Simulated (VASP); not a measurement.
# LuSi2Rh2 (I4/mmm) in VASP: single point with r2SCAN

Aim: the single point of LuSi2Rh2 with r2SCAN.

Program: VASP 6.6.1. These are calculated values, not measurements. Logs are shortened: lines on timing, memory, paths and dates and some standing lists are left out, and cuts for length are marked.

### Step 1. The cell of the first run

Symmetry: I4/mmm, No. 139, tetragonal system. The conventional cell has a = 4.026 Å, b = 4.026 Å, c = 9.881 Å, α = 90.00°, β = 90.00°, γ = 90.00°. Within 3.0 Å of Si (site symmetry 4mm) lie 4 Rh at 2.30 Å and 1 Si at 2.73 Å. Within 4.2 Å of Lu (site symmetry 4/mmm) lie 10 Si at 3.16 to 3.58 Å and 8 Rh at 3.19 Å and 4 Lu at 4.03 Å. Within 3.0 Å of Rh (site symmetry -4m2) lie 4 Si at 2.30 Å and 4 Rh at 2.85 Å.

### Step 2. Single point, r2SCAN

The input, POSCAR:

```
LuSi2Rh2
1.0
    0.0000000000      4.0257800000      0.0000000000
    4.0257800000      0.0000000000      0.0000000000
    2.0128900000      2.0128900000     -4.9405010000
Si Lu Rh
2 1 2
Direct
    0.3620000000      0.3620000000      0.2760000000
    0.6380000000      0.6380000000      0.7240000000
    0.0000000000      0.0000000000      0.0000000000
    0.7500000000      0.2500000000      0.5000000000
    0.2500000000      0.7500000000      0.5000000000
```

The input, INCAR.step1:

```
SYSTEM = LuSi2Rh2
PREC = Accurate ; ENCUT = 520
ISMEAR = -1 ; SIGMA = 0.1
LREAL = .False. ; LASPH = .True.
NELM = 100 ; NBANDS = 40
GGA = PE ; ALGO = Normal
EDIFF = 1E-4 ; LWAVE = .True.
LCHARG = .False.
```

The input, INCAR.step2:

```
SYSTEM = LuSi2Rh2
PREC = Accurate ; ENCUT = 520
EDIFF = 1E-6 ; ISMEAR = -1
SIGMA = 0.1 ; LREAL = .False.
LASPH = .True. ; NELM = 100
ALGO = Normal ; ISIF = 2
LWAVE = .False. ; LCHARG = .True.
METAGGA = R2SCAN ; LMIXTAU = .True.
LELF = .True. ; LVHAR = .True.
NBANDS = 40 ; ISTART = 1
```

The input, KPOINTS:

```
regular mesh
0
Gamma
  9 9 9
  0 0 0
```

Potentials or basis: VASP PAW PBE potentials, release 64 (Si, Lu, Rh_pv).

Run with:

```bash
> cat potpaw_PBE.64/Si/POTCAR potpaw_PBE.64/Lu/POTCAR potpaw_PBE.64/Rh_pv/POTCAR > POTCAR
> cp INCAR.step1 INCAR
> mpirun -np 1 vasp_std > vasp.out
> cp INCAR.step2 INCAR
> mpirun -np 1 vasp_std > vasp.out
```

OUTCAR:

```text
SYSTEM = LuSi2Rh2
   PREC = Accurate
   ENCUT = 520
   EDIFF = 1E-6
   ISMEAR = -1
   LREAL = .False.
   LASPH = .True.
   NELM = 100
   ISIF = 2
   METAGGA = R2SCAN
   ISTART = 1

 ion  position               nearest neighbor table
   1  0.362  0.362  0.276-   4 2.30   5 2.30   5 2.30   4 2.30   2 2.73   3 3.16   3 3.16   3 3.16
                             3 3.16
   2  0.638  0.638  0.724-   4 2.30   5 2.30   5 2.30   4 2.30   1 2.73   3 3.16   3 3.16   3 3.16
                             3 3.16
   3  0.000  0.000  0.000-   2 3.16   1 3.16   2 3.16   1 3.16   1 3.16   2 3.16   2 3.16   1 3.16
                             5 3.19   4 3.19   5 3.19   4 3.19   4 3.19   5 3.19   5 3.19   4 3.19
   4  0.750  0.250  0.500-   1 2.30   2 2.30   1 2.30   2 2.30   5 2.85   5 2.85   5 2.85   5 2.85
                             3 3.19   3 3.19   3 3.19   3 3.19
   5  0.250  0.750  0.500-   1 2.30   2 2.30   1 2.30   2 2.30   4 2.85   4 2.85   4 2.85   4 2.85
                             3 3.19   3 3.19   3 3.19   3 3.19

  LATTYP: Found a body centered tetragonal cell.
 ALAT       =     4.0257800000
 C/A-ratio  =     2.4544316878

  Lattice vectors:

 A1 = (  -2.0128900000,   2.0128900000,   4.9405010000)
 A2 = (   2.0128900000,  -2.0128900000,   4.9405010000)
 A3 = (   2.0128900000,   2.0128900000,  -4.9405010000)

Analysis of symmetry for initial positions (statically):
=====================================================================
 Subroutine PRICEL returns:
 Original cell was already a primitive cell.

 Routine SETGRP: Setting up the symmetry group for a
 body centered tetragonal supercell.

 Subroutine GETGRP returns: Found 16 space group operations
 (whereof 16 operations were pure point group operations)
 out of a pool of 16 trial point group operations.

The static configuration has the point symmetry D_4h.

Analysis of symmetry for dynamics (positions and initial velocities):
=====================================================================
 Subroutine PRICEL returns:
 Original cell was already a primitive cell.

 Routine SETGRP: Setting up the symmetry group for a
 body centered tetragonal supercell.

 Subroutine GETGRP returns: Found 16 space group operations
 (whereof 16 operations were pure point group operations)
 out of a pool of 16 trial point group operations.

The dynamic configuration has the point symmetry D_4h.

 Subroutine INISYM returns: Found 16 space group operations
 (whereof 16 operations are pure point group operations),
 and found     1 'primitive' translations

----------------------------------------------------------------------------------------

                                     Primitive cell

  volume of cell :      80.0702

  direct lattice vectors                    reciprocal lattice vectors
     0.000000000  4.025780000  0.000000000     0.000000000  0.248399068  0.101204311
     4.025780000  0.000000000  0.000000000     0.248399068  0.000000000  0.101204311
     2.012890000  2.012890000 -4.940501000     0.000000000  0.000000000 -0.202408622

  length of vectors
     4.025780000  4.025780000  5.701929712     0.268224551  0.268224551  0.202408622

  position of ions in fractional coordinates (direct lattice)
     0.362000000  0.362000000  0.276000000
     0.638000000  0.638000000  0.724000000
     0.000000000  0.000000000  0.000000000
     0.750000000  0.250000000  0.500000000
     0.250000000  0.750000000  0.500000000

  ion indices of the primitive-cell ions
   primitive index   ion index
                 1           1
                 2           2
                 3           3
                 4           4
                 5           5

----------------------------------------------------------------------------------------

 KPOINTS: regular mesh

Automatic generation of k-mesh.
 Grid dimensions read from file:
 generate k-points for:    9    9    9

 Generating k-lattice:

  Cartesian coordinates                     Fractional coordinates (reciprocal lattice)
     0.000000000  0.027599896  0.011244923     0.111111111  0.000000000 -0.000000000
     0.027599896  0.000000000  0.011244923     0.000000000  0.111111111 -0.000000000
     0.000000000  0.000000000 -0.022489847     0.000000000  0.000000000  0.111111111

  Length of vectors
     0.029802728  0.029802728  0.022489847

  Shift w.r.t. Gamma in fractional coordinates (k-lattice)
     0.000000000  0.000000000  0.000000000

 Subroutine IBZKPT returns following result:
 ===========================================

 Found     75 irreducible k-points:

 Following reciprocal coordinates:
            Coordinates               Weight
  0.000000  0.000000  0.000000      1.000000
  0.111111  0.000000  0.000000      8.000000
  0.222222  0.000000  0.000000      8.000000
  0.333333  0.000000  0.000000      8.000000
  0.444444  0.000000  0.000000      8.000000
  0.111111  0.111111  0.000000      8.000000
[... 16 lines left out ...]
 -0.333333  0.333333  0.000000      4.000000
  0.444444  0.444444  0.000000      8.000000
 [... further k-points ...]
   k-points           NKPTS =     75   k-points in BZ     NKDIM =     75   number of bands    NBANDS=     40
   number of dos      NEDOS =    301   number of ions     NIONS =      5
   total plane-waves  NPLWV =  37800
   dimension x,y,z NGX =    30 NGY =   30 NGZ =   42
   dimension x,y,z NGXF=    60 NGYF=   60 NGZF=   84
   ions per type =               2   1   2
   NGX,Y,Z   is equivalent  to a cutoff of  12.39, 12.39, 12.25 a.u.
   NGXF,Y,Z  is equivalent  to a cutoff of  24.78, 24.78, 24.49 a.u.
 SYSTEM =  LuSi2Rh2
   PREC   = accura    normal or accurate (medium, high low for compatibility)
   ISTART =      1    job   : 0-new  1-cont  2-samecut
   ICHARG =      0    charge: 1-file 2-atom 10-const
   ISPIN  =      1    spin polarized calculation?
   LNONCOLLINEAR =      F non collinear calculations
   LSORBIT =      F    spin-orbit coupling
   LASPH  =      T    aspherical Exc in radial PAW
   ENCUT  =  520.0 eV  38.22 Ry    6.18 a.u.   7.49  7.49 10.60*2*pi/ulx,y,z
   NELM   =    100;   NELMIN=  2; NELMDL=  0     # of ELM steps
   EDIFF  = 0.1E-05   stopping-criterion for ELM
   LREAL  =      F    real-space projection
   EDIFFG = 0.1E-04   stopping-criterion for IOM
   NSW    =      0    number of steps for IOM
   IBRION =     -1    ionic relax: 0-MD 1-quasi-New 2-CG
   NFREE  =      0    steps in history (QN), initial steepest desc. (CG)
   ISIF   =      2    stress and relaxation
   ISYM   =      2    0-nonsym 1-usesym 2-fastsym
   POTIM  = 0.5000    time-step for ionic-motion
   TEBEG  =    0.0;   TEEND  =   0.0 temperature during run
   PSTRESS=    0.0 pullay stress
   NELECT =      63.0000    total number of electrons
   NUPDOWN=      -1.0000    fix difference up-down
   EMIN   =  10.00;   EMAX   =-10.00  energy-range for DOS
   EFERMI =   0.00;   METHOD = LEGACY
   ISMEAR =    -1;   SIGMA  =   0.10  broadening in eV -4-tet -1-fermi 0-gaus
   EFERMI_NEDOS =   21; number of points for ismear=-14 and -15
   IALGO  =     38    algorithm
   IMIX   =      4    mixing-type and parameters
     AMIX     =   0.40;   BMIX     =  1.00
     AMIX_MAG =   1.60;   BMIX_MAG =  1.00
  volume/ion in A,a.u.               =      16.01       108.07
  Fermi-wavevector in a.u.,A,eV,Ry     =   1.511349  2.856035 31.078083  2.284175
  Thomas-Fermi vector in A             =   2.621418
   LORBIT       =      0    0 simple, 1 ext, 2 COOP (PROOUT), +10 PAW based schemes
   METAGGA = R2SCAN    functional components
   LHFCALC =     F    Hartree Fock is set to
   AEXX    =    0.0000 exact exchange contribution
   IVDW    =     0    specifies the selected vdW correction
   LEPSILON=     F    determine dielectric tensor
   LRPA    =     F    only Hartree local field effects (RPA)
 non-spin polarized calculation
  energy-cutoff  :      520.00
  volume of cell :       80.07
 maximum number of plane-waves:      2179
 NGX is ok and might be reduce to    30
   NGX = 15   NGY = 15   NGZ = 21

 number of electron      62.9999975 magnetization

 Free energy of the ion-electron system (eV)
  ---------------------------------------------------
  ext. energy  EPLUGINS =         0.00000000
  ---------------------------------------------------
  free energy    TOTEN  =      -109.12541978 eV

  energy without entropy =     -109.05285225  energy(sigma->0) =     -109.08913602

 E-fermi :   8.8541     XC(G=0): -13.1453

 val. band max:        8.8509157284   @ k =  -0.1111  -0.1111   0.2222
 cond. band min:       8.8542830712   @ k =  -0.1111   0.0000   0.4444
 fundamental gap:      0.0033673429
 Fermi energy:         8.8541099510

 k-point     1 :       0.0000    0.0000    0.0000
  band No.  band energies     occupation
      1     -49.5381      2.00000
      2     -40.0480      2.00000
      3     -40.0480      2.00000
      4     -39.8157      2.00000
      5     -39.8157      2.00000
      6     -39.7024      2.00000
[... 32 lines left out ...]
     39      14.4013      0.00000
     40      14.6650      0.00000

 k-point     2 :       0.1111    0.0000    0.0000
  band No.  band energies     occupation
      1     -49.5380      2.00000
      2     -40.0417      2.00000
      3     -40.0410      2.00000
      4     -39.8234      2.00000
      5     -39.8228      2.00000
      6     -39.7006      2.00000
[... 32 lines left out ...]
     39      14.1170      0.00000
     40      14.6076      0.00000

 k-point     3 :       0.2222    0.0000    0.0000
  band No.  band energies     occupation
      1     -49.5377      2.00000
      2     -40.0235      2.00000
      3     -40.0211      2.00000
      4     -39.8455      2.00000
      5     -39.8431      2.00000
      6     -39.6955      2.00000
[... 32 lines left out ...]
     39      14.4100      0.00000
     40      15.0118      0.00000

 k-point     4 :       0.3333    0.0000    0.0000
  band No.  band energies     occupation
      1     -49.5373      2.00000
      2     -39.9947      2.00000
      3     -39.9904      2.00000
      4     -39.8786      2.00000
      5     -39.8743      2.00000
      6     -39.6878      2.00000
[... 32 lines left out ...]
     39      14.6549      0.00000
     40      14.9840      0.00000
[... 772 lines left out ...]
     39      13.9163      0.00000
     40      14.6268      0.00000

 k-point    23 :      -0.3333    0.3333    0.0000
  band No.  band energies     occupation
      1     -49.5365      2.00000
      2     -40.0737      2.00000
      3     -40.0162      2.00000
      4     -39.8564      2.00000
      5     -39.7976      2.00000
      6     -39.6802      2.00000
[... 32 lines left out ...]
     39      13.9012      0.00000
     40      14.3239      0.00000

 k-point    24 :       0.4444    0.4444    0.0000
  band No.  band energies     occupation
      1     -49.5360      2.00000
      2     -40.0810      2.00000
      3     -40.0743      2.00000
      4     -39.7994      2.00000
      5     -39.7923      2.00000
      6     -39.6740      2.00000
[... 32 lines left out ...]
     39      14.5117      0.00000
     40      14.5821      0.00000

 [... further k-points ...]
[... 5 lines left out ...]
  --------------------------------------------------------------------------------------
  -------------------------------------------------------------------------------------
  Total        3.6194570      3.6194570      2.0436342      0.0000000      0.0000000      0.0000000
  in kB       72.4240709     72.4240709     40.8924068      0.0000000      0.0000000      0.0000000
  external PRESSURE =      61.9135162 kB  Pullay stress =       0.0000000 kB

 VOLUME and BASIS-vectors are now :
 -----------------------------------------------------------------------------
  energy-cutoff  :      520.00
  volume of cell :       80.07
      direct lattice vectors                 reciprocal lattice vectors
     0.000000000  4.025780000  0.000000000     0.000000000  0.248399068  0.101204311
     4.025780000  0.000000000  0.000000000     0.248399068  0.000000000  0.101204311
     2.012890000  2.012890000 -4.940501000     0.000000000  0.000000000 -0.202408622

 POSITION                                       TOTAL-FORCE (eV/Angst)
 -----------------------------------------------------------------------------------
      2.01289      2.01289     -1.36358        -0.000000     -0.000000      3.034887
      4.02578      4.02578     -3.57692         0.000000      0.000000     -3.034887
      0.00000      0.00000      0.00000         0.000000      0.000000     -0.000000
      2.01289      4.02578     -2.47025         0.000000     -0.000000      0.000000
      4.02578      2.01289     -2.47025        -0.000000      0.000000     -0.000000
 -----------------------------------------------------------------------------------
    total drift:                                0.000000     -0.000000     -0.000000

  FREE ENERGIE OF THE ION-ELECTRON SYSTEM (eV)
  ---------------------------------------------------
  free  energy   TOTEN  =      -109.1254197785 eV

  energy  without entropy=     -109.0528522533  energy(sigma->0) =     -109.08913602
```

It took 16 min on 1 thread of Intel Xeon Platinum 8259CL at 2.50GHz (Skylake/Cascade Lake), shared host; peak memory 0.37 GiB.

What came out:

* Free energy: -109.1254 eV
* Pressure: 6.2 GPa
* Largest force: 3.035 eV/Å
* Band gap on the k mesh: zero (an odd number of electrons rules out a gap without spin polarisation)

Forces in eV/Å, atoms in the order of the input:
```
Si   0.000  0.000  3.035
Si   0.000  0.000 -3.035
Lu   0.000  0.000  0.000
Rh   0.000  0.000  0.000
Rh   0.000  0.000  0.000
```

Caveat: the cell stands under pressure; the PAW data sets were made with another functional, which shifts forces and pressure a little; spin-orbit coupling is left out, which moves the levels of the heavy elements.
